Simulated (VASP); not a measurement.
# How k-mesh and plane-wave cutoff change a VASP run on Te2Au

A convergence test on Te2Au: the k-mesh and plane-wave cutoff. The atoms are off their equilibrium sites, so that forces can be compared too. The series runs use LDA. The k-mesh tried: 2 2 2; 3 3 2; 3 3 3; 4 4 3; 5 5 4; 7 7 5; 9 9 7; 11 11 8. The plane-wave cutoff tried: ENCUT = 140; ENCUT = 170; ENCUT = 210; ENCUT = 230; ENCUT = 260; ENCUT = 300; ENCUT = 370; ENCUT = 460. The atoms of the start are displaced at random from the sites of a C2/m cell.

Calculated with VASP 6.6.1; LDA; plane waves and PAW (Te, Au).

This is a report of a sequence of runs, with most program output left out.

## (1) Starting point

The structure is triclinic, space group P1 (No. 1). Conventional cell: a = 4.221 Å, b = 4.221 Å, c = 5.070 Å, α = 89.97°, β = 89.97°, γ = 63.07°. Nearest to Te lie 3 Au at 2.66 to 3.03 Å and 2 Te at 3.16 to 3.17 Å. Nearest to Te lie 3 Au at 2.65 to 2.98 Å and 2 Te at 3.16 to 3.17 Å. Nearest to Au lie 6 Te at 2.65 to 3.03 Å. Farther neighbours and most contacts between anions are not listed.

Structure file:

```cif
data_structure
_symmetry_space_group_name_H-M 'P1'
_symmetry_Int_Tables_number 1
_cell_length_a 4.2206
_cell_length_b 4.2206
_cell_length_c 5.0703
_cell_angle_alpha 89.968
_cell_angle_beta 89.968
_cell_angle_gamma 63.066
_cell_volume 80.52
loop_
_atom_site_label
_atom_site_type_symbol
_atom_site_symmetry_multiplicity
_atom_site_Wyckoff_symbol
_atom_site_fract_x
_atom_site_fract_y
_atom_site_fract_z
_atom_site_occupancy
Te1 Te 1 a 0.30313 0.30223 0.29421 1
Te2 Te 1 a 0.69207 0.68779 0.71215 1
Au1 Au 1 a 0.00305 0.99378 0.99742 1
```

## (2) K-mesh: 2 2 2

The sum over the zone converges with the mesh, fast for insulators and slowly for metals. LDA, the lowest rung, knows the local density alone.

INCAR

```
SYSTEM = Te2Au
PREC = Accurate
ENCUT = 400
EDIFF = 1E-06
NELM = 100
ISMEAR = -1
SIGMA = 0.05
LREAL = .FALSE.
ALGO = Normal
GGA = CA
NBANDS = 17
LASPH = .TRUE.
LORBIT = 11
LWAVE = .FALSE.
LCHARG = .FALSE.
NCORE = 4
ISIF = 2
```

POSCAR

```
Te2Au
1.0
    3.5973500000     -2.2073000000      0.0000000000
    3.5973500000      2.2073000000      0.0000000000
   -0.0033627501      0.0000000000      5.0702988849
Te Au
2 1
Direct
    0.6968720000      0.6977700000      0.2942090000
    0.3079330000      0.3122110000      0.7121490000
   -0.0030480000      0.0062200000     -0.0025790000
```

KPOINTS

```
Automatic mesh
0
Gamma
2 2 2
0 0 0
```

PAW data sets: Te and Au (PBE family, release 64).

On the command line:

```
$ mpirun -np 4 vasp_std
```

Run time: 2.4 s. Hardware: 4 MPI ranks of AMD EPYC 7R43, shared host; peak memory 0.32 GiB; 7.1 s of CPU time.

This run has no spin polarisation. Its electron count is odd, so without a moment it is a metal by construction. The PAW data sets were made with PBE, though LDA sets exist; this is a small mismatch.

This step gave:

```
SCF cycles              : 13
electrons               : 23
bands                   : 17
irreducible k-points    : 8
symmetry operations     : 1
free energy (TOTEN)     : -12.12 eV
energy at zero smearing : -12.11 eV
Fermi energy            : 7.005 eV
pressure                : -2.709 GPa
metallic                : yes
```

The series starts at -4.0364 eV an atom and -2.71 GPa, after 13 cycles in 2.4 s.

## (3) K-mesh: 3 3 2

Edit INCAR of step 2 so:

```diff
@@ -15,3 +15,4 @@
 LCHARG = .FALSE.
-NCORE = 4
+KPAR = 2
+NCORE = 2
 ISIF = 2
```

POSCAR is that of step 2.

KPOINTS

```
Automatic mesh
0
Gamma
3 3 2
0 0 0
```

On the command line:

```
$ mpirun -np 4 vasp_std
```

Elapsed: 2.6 s, on 4 MPI ranks; peak memory 0.42 GiB.

Against the run before the energy moves by -79.52 meV an atom and the pressure by -0.52 GPa, after 13 cycles in 2.6 s.

## (4) K-mesh: 3 3 3

INCAR is that of step 3.

POSCAR is that of step 3.

KPOINTS

```
Automatic mesh
0
Gamma
3 3 3
0 0 0
```

On the command line:

```
$ mpirun -np 4 vasp_std
```

Elapsed: 3 s, on 4 MPI ranks; peak memory 0.41 GiB; 9.8 s of CPU time.

Against the run before the energy moves by +13.61 meV an atom and the pressure by +0.04 GPa, after 13 cycles in 3 s.

## (5) K-mesh: 4 4 3

Edit INCAR of step 4 so:

```diff
@@ -15,4 +15,3 @@
 LCHARG = .FALSE.
-KPAR = 2
-NCORE = 2
+KPAR = 4
 ISIF = 2
```

POSCAR is that of step 4.

KPOINTS

```
Automatic mesh
0
Gamma
4 4 3
0 0 0
```

On the command line:

```
$ mpirun -np 4 vasp_std
```

Run time: 5.4 s. Hardware: 4 MPI ranks; peak memory 0.52 GiB; 19 s of CPU time.

Against the run before the energy moves by +0.02 meV an atom and the pressure by -0.20 GPa, after 13 cycles in 5.4 s.

## (6) K-mesh: 5 5 4

INCAR is that of step 5.

POSCAR is that of step 5.

KPOINTS

```
Automatic mesh
0
Gamma
5 5 4
0 0 0
```

On the command line:

```
$ mpirun -np 4 vasp_std
```

It took 8.8 s on 4 MPI ranks; peak memory 0.6 GiB.

Against the run before the energy moves by +6.19 meV an atom and the pressure by +0.11 GPa, after 13 cycles in 8.8 s.

## (7) K-mesh: 7 7 5

INCAR is that of step 6.

POSCAR is that of step 6.

KPOINTS

```
Automatic mesh
0
Gamma
7 7 5
0 0 0
```

On the command line:

```
$ mpirun -np 4 vasp_std
```

Run time: 18 s. Hardware: 4 MPI ranks; peak memory 0.8 GiB.

Against the run before the energy moves by -1.63 meV an atom and the pressure by -0.01 GPa, after 13 cycles in 18 s.

## (8) K-mesh: 9 9 7

INCAR is that of step 7.

POSCAR is that of step 7.

KPOINTS

```
Automatic mesh
0
Gamma
9 9 7
0 0 0
```

On the command line:

```
$ mpirun -np 4 vasp_std
```

The job ended after 42 s (4 MPI ranks; peak memory 1.3 GiB; 2.8 min of CPU time).

Against the run before the energy moves by -1.43 meV an atom and the pressure by +0.01 GPa, after 13 cycles in 42 s.

## (9) K-mesh: 11 11 8

INCAR is that of step 8.

POSCAR is that of step 8.

KPOINTS

```
Automatic mesh
0
Gamma
11 11 8
0 0 0
```

On the command line:

```
$ mpirun -np 4 vasp_std
```

Wall time 68 s (4 MPI ranks); peak memory 2 GiB; 4.5 min of CPU time.

Against the run before the energy moves by -0.05 meV an atom and the pressure by -0.04 GPa, after 13 cycles in 68 s.

## (10) The k-mesh series as a table

This step: convergence of LDA results with the mesh; plane waves and PAW (VASP 6.6.1).

No new run; the numbers come from the runs before.

Differences are taken from the run with 11 11 8. Results of the series, by row:

| setting | status | energy less the reference (meV/atom) | pressure (GPa) | largest force difference (meV/Å) | SCF cycles | wall time (s) |
| --- | --- | --- | --- | --- | --- | --- |
| 2 2 2 | converged | 62.8 | -2.709 | 885.9 | 13 | 2.4 |
| 3 3 2 | converged | -16.72 | -3.233 | 633 | 13 | 2.6 |
| 3 3 3 | converged | -3.111 | -3.196 | 46.81 | 13 | 3 |
| 4 4 3 | converged | -3.089 | -3.397 | 98.7 | 13 | 5.4 |
| 5 5 4 | converged | 3.101 | -3.285 | 33.57 | 13 | 8.8 |
| 7 7 5 | converged | 1.473 | -3.291 | 15.98 | 13 | 18.4 |
| 9 9 7 | converged | 0.04722 | -3.284 | 9.945 | 13 | 42 |
| 11 11 8 | converged | 0 | -3.325 | 0 | 13 | 68 |

## (11) Plane-wave cutoff: ENCUT = 140

This step: LDA; plane waves and PAW (Te, Au) (VASP 6.6.1).

The basis grows with ENCUT, and energy and stress both move with it.

Edit INCAR of step 9 so:

```diff
@@ -2,3 +2,3 @@
 PREC = Accurate
-ENCUT = 400
+ENCUT = 140
 EDIFF = 1E-06
```

POSCAR is that of step 9.

KPOINTS

```
Automatic mesh
0
Gamma
6 6 5
0 0 0
```

On the command line:

```
$ mpirun -np 4 vasp_std
```

Run time: 3.6 s. Hardware: 4 MPI ranks; peak memory 0.38 GiB.

The k-mesh is coarse for a metal.

This step gave:

* irreducible k-points: 92
* free energy (TOTEN): -11.16 eV
* energy at zero smearing: -11.15 eV
* Fermi energy: 7.053 eV
* pressure: -72.17 GPa

The series starts at -3.7176 eV an atom and -72.17 GPa, after 13 cycles in 3.6 s.

## (12) Plane-wave cutoff: ENCUT = 170

Edit INCAR of step 11 so:

```diff
@@ -2,3 +2,3 @@
 PREC = Accurate
-ENCUT = 140
+ENCUT = 170
 EDIFF = 1E-06
```

POSCAR is that of step 11.

KPOINTS is that of step 11.

On the command line:

```
$ mpirun -np 4 vasp_std
```

Wall time 5.2 s (4 MPI ranks); peak memory 0.42 GiB; 18 s of CPU time.

Against the run before the energy moves by -283.31 meV an atom and the pressure by +46.63 GPa, after 13 cycles in 5.2 s.

## (13) Plane-wave cutoff: ENCUT = 210

Edit INCAR of step 12 so:

```diff
@@ -2,3 +2,3 @@
 PREC = Accurate
-ENCUT = 170
+ENCUT = 210
 EDIFF = 1E-06
```

POSCAR is that of step 12.

KPOINTS is that of step 12.

On the command line:

```
$ mpirun -np 4 vasp_std
```

The job ended after 5.8 s (4 MPI ranks; peak memory 0.46 GiB; 21 s of CPU time).

Against the run before the energy moves by -83.10 meV an atom and the pressure by +19.02 GPa, after 13 cycles in 5.8 s.

## (14) Plane-wave cutoff: ENCUT = 230

Edit INCAR of step 13 so:

```diff
@@ -2,3 +2,3 @@
 PREC = Accurate
-ENCUT = 210
+ENCUT = 230
 EDIFF = 1E-06
```

POSCAR is that of step 13.

KPOINTS is that of step 13.

On the command line:

```
$ mpirun -np 4 vasp_std
```

The job ended after 8.2 s (4 MPI ranks; peak memory 0.47 GiB).

Against the run before the energy moves by -8.26 meV an atom and the pressure by +2.40 GPa, after 13 cycles in 8.2 s.

## (15) Plane-wave cutoff: ENCUT = 260

Edit INCAR of step 14 so:

```diff
@@ -2,3 +2,3 @@
 PREC = Accurate
-ENCUT = 230
+ENCUT = 260
 EDIFF = 1E-06
```

POSCAR is that of step 14.

KPOINTS is that of step 14.

On the command line:

```
$ mpirun -np 4 vasp_std
```

Elapsed: 8.4 s, on 4 MPI ranks; peak memory 0.51 GiB.

Against the run before the energy moves by -5.91 meV an atom and the pressure by +0.85 GPa, after 13 cycles in 8.4 s.

## (16) Plane-wave cutoff: ENCUT = 300

Edit INCAR of step 15 so:

```diff
@@ -2,3 +2,3 @@
 PREC = Accurate
-ENCUT = 260
+ENCUT = 300
 EDIFF = 1E-06
```

POSCAR is that of step 15.

KPOINTS is that of step 15.

On the command line:

```
$ mpirun -np 4 vasp_std
```

It took 9.2 s on 4 MPI ranks; peak memory 0.55 GiB; 34 s of CPU time.

Against the run before the energy moves by +2.38 meV an atom and the pressure by -0.12 GPa, after 13 cycles in 9.2 s.

## (17) Plane-wave cutoff: ENCUT = 370

Edit INCAR of step 16 so:

```diff
@@ -2,3 +2,3 @@
 PREC = Accurate
-ENCUT = 300
+ENCUT = 370
 EDIFF = 1E-06
```

POSCAR is that of step 16.

KPOINTS is that of step 16.

On the command line:

```
$ mpirun -np 4 vasp_std
```

Elapsed: 12 s, on 4 MPI ranks; peak memory 0.68 GiB; 44 s of CPU time.

Against the run before the energy moves by +4.30 meV an atom and the pressure by +0.07 GPa, after 13 cycles in 12 s.

## (18) Plane-wave cutoff: ENCUT = 460

Edit INCAR of step 17 so:

```diff
@@ -2,3 +2,3 @@
 PREC = Accurate
-ENCUT = 370
+ENCUT = 460
 EDIFF = 1E-06
```

POSCAR is that of step 17.

KPOINTS is that of step 17.

On the command line:

```
$ mpirun -np 4 vasp_std
```

Elapsed: 16 s, on 4 MPI ranks; peak memory 0.8 GiB.

Against the run before the energy moves by +0.19 meV an atom and the pressure by +0.08 GPa, after 13 cycles in 16 s.

## (19) The plane-wave cutoff series as a table

This step: convergence of LDA results with the cutoff; plane waves and PAW (VASP 6.6.1).

Derived from the runs above.

Differences are taken from the run with ENCUT = 460. Results of the series, by row:

| setting | status | energy less the reference (meV/atom) | pressure (GPa) | largest force difference (meV/Å) | SCF cycles | wall time (s) |
| --- | --- | --- | --- | --- | --- | --- |
| ENCUT = 140 | converged | 373.7 | -72.17 | 39.62 | 13 | 3.6 |
| ENCUT = 170 | converged | 90.4 | -25.55 | 31.17 | 13 | 5.2 |
| ENCUT = 210 | converged | 7.306 | -6.524 | 9.806 | 13 | 5.8 |
| ENCUT = 230 | converged | -0.9538 | -4.124 | 2.218 | 13 | 8.2 |
| ENCUT = 260 | converged | -6.867 | -3.275 | 2.11 | 13 | 8.4 |
| ENCUT = 300 | converged | -4.491 | -3.399 | 1.981 | 13 | 9.2 |
| ENCUT = 370 | converged | -0.1946 | -3.331 | 0.413 | 13 | 11.6 |
| ENCUT = 460 | converged | 0 | -3.254 | 0 | 13 | 16.4 |

## (20) Summary of results

```
k-mesh from which the energy stays within 10 meV/atom of the reference            : 3 3 3
k-mesh from which the energy stays within 1 meV/atom of the reference             : 9 9 7
k-mesh from which the pressure stays within 0.2 GPa of the reference              : 3 3 2
spread of the pressure over the k-mesh                                            : 0.687 GPa
spread of the energy over the k-mesh                                              : 79.5 meV/atom
plane-wave cutoff from which the energy stays within 10 meV/atom of the reference : ENCUT = 210
plane-wave cutoff from which the energy stays within 1 meV/atom of the reference  : ENCUT = 370
plane-wave cutoff from which the pressure stays within 0.2 GPa of the reference   : ENCUT = 260
spread of the pressure over the plane-wave cutoff                                 : 68.9 GPa
spread of the energy over the plane-wave cutoff                                   : 381 meV/atom
```

From 9 9 7 on, the energy stays within 1 meV an atom of the reference, at 62 % of its time. The pressure holds within 0.2 GPa from 3 3 2 on. The energy swings above and below the reference, since the sum over k-points is not variational. A metal's Fermi surface slows this convergence. From ENCUT = 370 on, the energy stays within 1 meV an atom of the reference, at 71 % of its time. The pressure holds within 0.2 GPa from ENCUT = 260 on. These cutoffs are 0.6 to 2 times the default of the data sets, about 230 eV; at the default the run is off by -1.0 meV an atom, -0.87 GPa, 2.2 meV/Å in forces, and at 1.3 times by -4.5 meV an atom, -0.15 GPa, 2.0 meV/Å in forces. Energy differences between like cells converge faster than these totals. Differences are taken from the run with 11 11 8, which is itself not the exact limit. The run at 2 2 2 is over 30 meV an atom or 2 GPa off and describes the material poorly. The runs at ENCUT = 140; ENCUT = 170; ENCUT = 210 are over 30 meV an atom or 2 GPa off and describe the material poorly.

[Lines on the potential files, build, host, timing and source positions are cut from VASP's logs without a mark.]

[Logs are printed without paths, hosts, clocks, repeated set-up lines and the standing remarks that a program may print on its own settings, such as how far it seeks lower states.]

[Hosts, paths, dates, database ids (printed as entryN), source tags and the programs' standing remarks are cut or masked in the printed files.]

[A measured line is paired with the nearest computed mode of its activity, which favours agreement.]

[In band tables of VASP the shares of atoms and orbitals are scaled to a sum of 1 inside the atoms' spheres.]
